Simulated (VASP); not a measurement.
# A VASP study of LaYSbAs (SCAN): structure first, properties next, part 2 of 2

Aim: relax LaYSbAs, then compute properties on the relaxed cell. The cell is invented: it takes the structure of COD entry 1527913, LaAs (space group 225 there), with some of its atoms replaced by other elements, volume scaled by an estimate. It may not be a known or stable phase.

VASP 6.6.1, plane waves and PAW; the level of theory is named at each step.

So far. Step 6 (Density of states (SCAN)): The finer mesh and the other smearing move the Fermi level by +0.02 eV from the 6×6×6 run, a small shift, which tests the Fermi level alone. Step 7 (Volume scan with SCAN, volume scale 0.94): The pressure here is 4.49 GPa.

## Step 8: Volume scan with SCAN, volume scale 0.96

INCAR reads:

```
SYSTEM = LaYSbAs
PREC = Accurate
ENCUT = 400
EDIFF = 1E-06
NELM = 100
ISMEAR = -1
SIGMA = 0.05
LREAL = .FALSE.
ALGO = Normal
METAGGA = SCAN
LASPH = .TRUE.
NBANDS = 22
LORBIT = 11
LWAVE = .FALSE.
LCHARG = .FALSE.
KPAR = 2
ISIF = 2
```

POSCAR reads:

```
LaYSbAs
1.0
    2.1529546567      1.2430088928      7.0592329660
   -2.1529546567      1.2430088928      7.0592329660
    0.0000000000     -2.4860177855      7.0592329660
La Sb Y As
1 1 1 1
Direct
    0.2446149796      0.2446149796      0.2446149796
    0.0045627735      0.0045627735      0.0045627735
    0.7548755102      0.7548755102      0.7548755102
    0.4959467368      0.4959467368      0.4959467368
```

KPOINTS reads:

```
Automatic mesh
0
Gamma
6 6 6
0 0 0
```

Potentials, in the order of the species: La, Sb, Y_sv and As (PBE family, release 64).

Run with:

```sh
$ mpirun -np 2 vasp_std
```

Wall time 4 min (2 MPI ranks of Intel Xeon 6975P-C (Granite Rapids), shared host); peak memory 0.87 GiB.

This step gave:

```
free energy (TOTEN)     : -134.5403 eV
energy at zero smearing : -134.5382 eV
Fermi energy            : 5.922 eV
pressure                : 2.843 GPa
```

The pressure falls from 4.49 to 2.84 GPa.

The run ends at a pressure of 2.84 GPa, with forces up to 0.041 eV/Å.

## Step 9: Volume scan with SCAN, volume scale 0.98

INCAR is that of step 8.

POSCAR reads:

```
LaYSbAs
1.0
    2.1678030891      1.2515816389      7.1079188698
   -2.1678030891      1.2515816389      7.1079188698
    0.0000000000     -2.5031632775      7.1079188698
La Sb Y As
1 1 1 1
Direct
    0.2446149796      0.2446149796      0.2446149796
    0.0045627735      0.0045627735      0.0045627735
    0.7548755102      0.7548755102      0.7548755102
    0.4959467368      0.4959467368      0.4959467368
```

KPOINTS is that of step 8.

Run with:

```sh
$ mpirun -np 2 vasp_std
```

Run time: 4 min. Hardware: 2 MPI ranks; peak memory 0.87 GiB.

The pressure falls from 2.84 to 1.34 GPa.

The run ends at a pressure of 1.34 GPa, with forces up to 0.023 eV/Å.

## Step 10: Volume scan with SCAN, volume scale 1

INCAR is that of step 9.

POSCAR reads:

```
LaYSbAs
1.0
    2.1824508516      1.2600385281      7.1559468055
   -2.1824508516      1.2600385281      7.1559468055
    0.0000000000     -2.5200770560      7.1559468055
La Sb Y As
1 1 1 1
Direct
    0.2446149796      0.2446149796      0.2446149796
    0.0045627735      0.0045627735      0.0045627735
    0.7548755102      0.7548755102      0.7548755102
    0.4959467368      0.4959467368      0.4959467368
```

KPOINTS is that of step 9.

Run with:

```sh
$ mpirun -np 2 vasp_std
```

Wall time 3.7 min (2 MPI ranks); peak memory 0.89 GiB; 7.4 min of CPU time.

The pressure falls from 1.34 to -0.03 GPa.

The run ends at a pressure of -0.03 GPa, with forces up to 0.0057 eV/Å.

## Step 11: Volume scan with SCAN, volume scale 1.02

INCAR is that of step 10.

POSCAR reads:

```
LaYSbAs
1.0
    2.1969045897      1.2683833973      7.2033385628
   -2.1969045897      1.2683833973      7.2033385628
    0.0000000000     -2.5367667944      7.2033385628
La Sb Y As
1 1 1 1
Direct
    0.2446149796      0.2446149796      0.2446149796
    0.0045627735      0.0045627735      0.0045627735
    0.7548755102      0.7548755102      0.7548755102
    0.4959467368      0.4959467368      0.4959467368
```

KPOINTS is that of step 10.

Run with:

```sh
$ mpirun -np 2 vasp_std
```

Elapsed: 4 min, on 2 MPI ranks; peak memory 0.88 GiB.

The pressure falls from -0.03 to -1.27 GPa.

The run ends at a pressure of -1.27 GPa, with forces up to 0.012 eV/Å.

## Step 12: Volume scan with SCAN, volume scale 1.04

INCAR is that of step 11.

POSCAR reads:

```
LaYSbAs
1.0
    2.2111706037      1.2766198839      7.2501147992
   -2.2111706037      1.2766198839      7.2501147992
    0.0000000000     -2.5532397676      7.2501147992
La Sb Y As
1 1 1 1
Direct
    0.2446149796      0.2446149796      0.2446149796
    0.0045627735      0.0045627735      0.0045627735
    0.7548755102      0.7548755102      0.7548755102
    0.4959467368      0.4959467368      0.4959467368
```

KPOINTS is that of step 11.

Run with:

```sh
$ mpirun -np 2 vasp_std
```

Elapsed: 3.6 min, on 2 MPI ranks; peak memory 0.88 GiB.

The pressure falls from -1.27 to -2.41 GPa.

The run ends at a pressure of -2.41 GPa, with forces up to 0.023 eV/Å.

## Step 13: Volume scan with SCAN, volume scale 1.06

A prediction first. A parabola through the 6 pressures of evenly scaled cells so far, P = -0.03 -65.4 t +124 t² GPa with t = ln(V/V₁) and V₁ the volume at scale 1, gives -3.42 GPa at t = +0.0583.

INCAR is that of step 12.

POSCAR reads:

```
LaYSbAs
1.0
    2.2252548726      1.2847514400      7.2962951195
   -2.2252548726      1.2847514400      7.2962951195
    0.0000000000     -2.5695028798      7.2962951195
La Sb Y As
1 1 1 1
Direct
    0.2446149796      0.2446149796      0.2446149796
    0.0045627735      0.0045627735      0.0045627735
    0.7548755102      0.7548755102      0.7548755102
    0.4959467368      0.4959467368      0.4959467368
```

KPOINTS is that of step 12.

Run with:

```sh
$ mpirun -np 2 vasp_std
```

Run time: 3.7 min. Hardware: 2 MPI ranks; peak memory 0.9 GiB.

The pressure falls from -2.41 to -3.44 GPa. The parabola predicted -3.42 GPa, +0.02 GPa off.

## Step 14: Side by side

Times are for 2 MPI ranks of Intel Xeon 6975P-C (Granite Rapids), shared host. The runs compared:

| no. | volume scale | energy above the lowest point (meV/atom) | pressure (GPa) | time | memory (GiB) |
| --- | --- | --- | --- | --- | --- |
| 1 | 0.94 | 25.57 | 4.494 | 2.7 min | 0.83 |
| 2 | 0.96 | 11.38 | 2.843 | 4 min | 0.87 |
| 3 | 0.98 | 3.05 | 1.340 | 4 min | 0.87 |
| 4 | 1 | 0 | -0.02705 | 3.7 min | 0.89 |
| 5 | 1.02 | 1.78 | -1.272 | 4 min | 0.88 |
| 6 | 1.04 | 7.99 | -2.405 | 3.6 min | 0.88 |
| 7 | 1.06 | 18.26 | -3.436 | 3.7 min | 0.9 |

## Step 15: Fit for SCAN

This step: Birch-Murnaghan fit, SCAN; plane waves and PAW; invented cell (VASP 6.6.1).

No new run; the numbers come from the runs before.

Numbers from this step:

```
pressure derivative of the bulk modulus : 3.551
r.m.s. error of the fit                 : 8.18e-6 eV/atom
minimum inside the sampled range        : yes
bulk modulus                            : 65.13 GPa
equilibrium volume of the fit           : 29.59 Å³/atom
```

The energy above the fitted minimum by volume:

| volume (Å³/atom) | energy above the fitted minimum (eV/atom) |
| --- | --- |
| 27.75 | 0.0256 |
| 28.34 | 0.0114 |
| 28.93 | 0.00309 |
| 29.52 | 3.9e-5 |
| 30.11 | 0.00182 |
| 30.70 | 0.00803 |
| 31.29 | 0.0183 |

The fitted volume lies +0.23 % from the relaxed one. At a finite cutoff and mesh the minimum of the energy and the zero of the stress don't quite coincide, and the relaxation stops at a threshold. The atoms bear forces along the scan, since they were held; freeing them would lower the modulus.

## Step 16: Bands along the symmetry lines (SCAN + SOC)

This step: SCAN, spin-orbit coupling; plane waves and PAW (La, Sb, Y_sv, As); invented cell (VASP 6.6.1).

Levels along the symmetry lines show where the bands peak and cross; KPOINTS_OPT computes them in the converged potential. Spin-orbit coupling needs spinors and the noncollinear program, where each band holds one electron.

Changes to INCAR since step 13:

```diff
@@ -11,3 +11,8 @@
 LASPH = .TRUE.
-NBANDS = 22
+LNONCOLLINEAR = .TRUE.
+MAGMOM = 0 0 0 0 0 0 0 0 0 0 0 0
+NBANDS = 44
+GGA_COMPAT = .FALSE.
+LSORBIT = .TRUE.
+LMAXMIX = 6
 LORBIT = 11
@@ -16,2 +21 @@
 KPAR = 2
-ISIF = 2
```

POSCAR reads:

```
LaYSbAs
1.0
    2.1824508516      1.2600385281      7.1559468055
   -2.1824508516      1.2600385281      7.1559468055
    0.0000000000     -2.5200770560      7.1559468055
La Sb Y As
1 1 1 1
Direct
    0.2446149796      0.2446149796      0.2446149796
    0.0045627735      0.0045627735      0.0045627735
    0.7548755102      0.7548755102      0.7548755102
    0.4959467368      0.4959467368      0.4959467368
```

KPOINTS reads:

```
Automatic mesh
0
Gamma
5 5 5
0 0 0
```

KPOINTS_OPT reads:

```
Line mode
16
Line-mode
Reciprocal
  0.00000000   0.00000000   0.00000000 GAMMA
  0.50000000   0.00000000   0.00000000 L

  0.50000000   0.00000000   0.00000000 L
  0.50000000   0.18733675  -0.18733675 B1

  0.81266325   0.50000000   0.18733675 B
  0.50000000   0.50000000   0.50000000 Z

  0.50000000   0.50000000   0.50000000 Z
  0.00000000   0.00000000   0.00000000 GAMMA

  0.00000000   0.00000000   0.00000000 GAMMA
  0.34366837   0.00000000  -0.34366837 X

  0.65633163   0.34366837   0.00000000 Q
  0.50000000   0.50000000   0.00000000 F

  0.50000000   0.50000000   0.00000000 F
  0.65633163   0.65633163   0.18733675 P1

  0.65633163   0.65633163   0.18733675 P1
  0.50000000   0.50000000   0.50000000 Z

  0.50000000   0.00000000   0.00000000 L
  0.81266325   0.34366837   0.34366837 P
```

Run with:

```sh
$ mpirun -np 2 vasp_ncl
```

It took 12 min on 2 MPI ranks.

The run was stopped at its time limit, by a STOPCAR file.

More ranks or a longer limit would be the way on.

## Step 17: What came out

```json
{
 "relaxed volume": "29.52 Å³/atom",
 "relaxed conventional cell a, b, c": "4.365, 4.365, 21.468 Å; angles 90.0, 90.0, 120.0°",
 "space group after relaxing, within 0.02 Å": "R3m (No. 160)",
 "band gap": "none, a metal",
 "DOS at the Fermi level": "0.250 states/eV/cell",
 "bulk modulus from the fit": "65.1 GPa",
 "volume from the fit": "29.6 Å³/atom"
}
```

With SCAN, LaYSbAs relaxes to 29.52 Å³/atom in space group R3m (held by the symmetry of the run), comes out as a metal and has a bulk modulus of 65.1 GPa at fixed shape and positions, an upper bound. Not obtained: bands along the symmetry lines (SCAN + SOC), because the run hit its time limit. Bands along the symmetry lines (SCAN): Of the bands kept, 4 cross the Fermi level on this path. Spin-orbit coupling is left out, and with elements this heavy it would split and shift bands near the Fermi level. The k-sampling is coarse for a metal, so the Fermi level, pressures and the shape of the cell carry errors. No search among competing phases was made. All values are for a static lattice at zero temperature.

[Lines on the potential files, build, host, timing and source positions are cut from VASP's logs without a mark.]

[Logs are printed without paths, hosts, clocks, repeated set-up lines and the standing remarks that a program may print on its own settings, such as how far it seeks lower states.]

[Hosts, paths, dates, database ids (printed as entryN), source tags and the programs' standing remarks are cut or masked in the printed files.]

[A measured line is paired with the nearest computed mode of its activity, which favours agreement.]

[In band tables of VASP the shares of atoms and orbitals are scaled to a sum of 1 inside the atoms' spheres.]
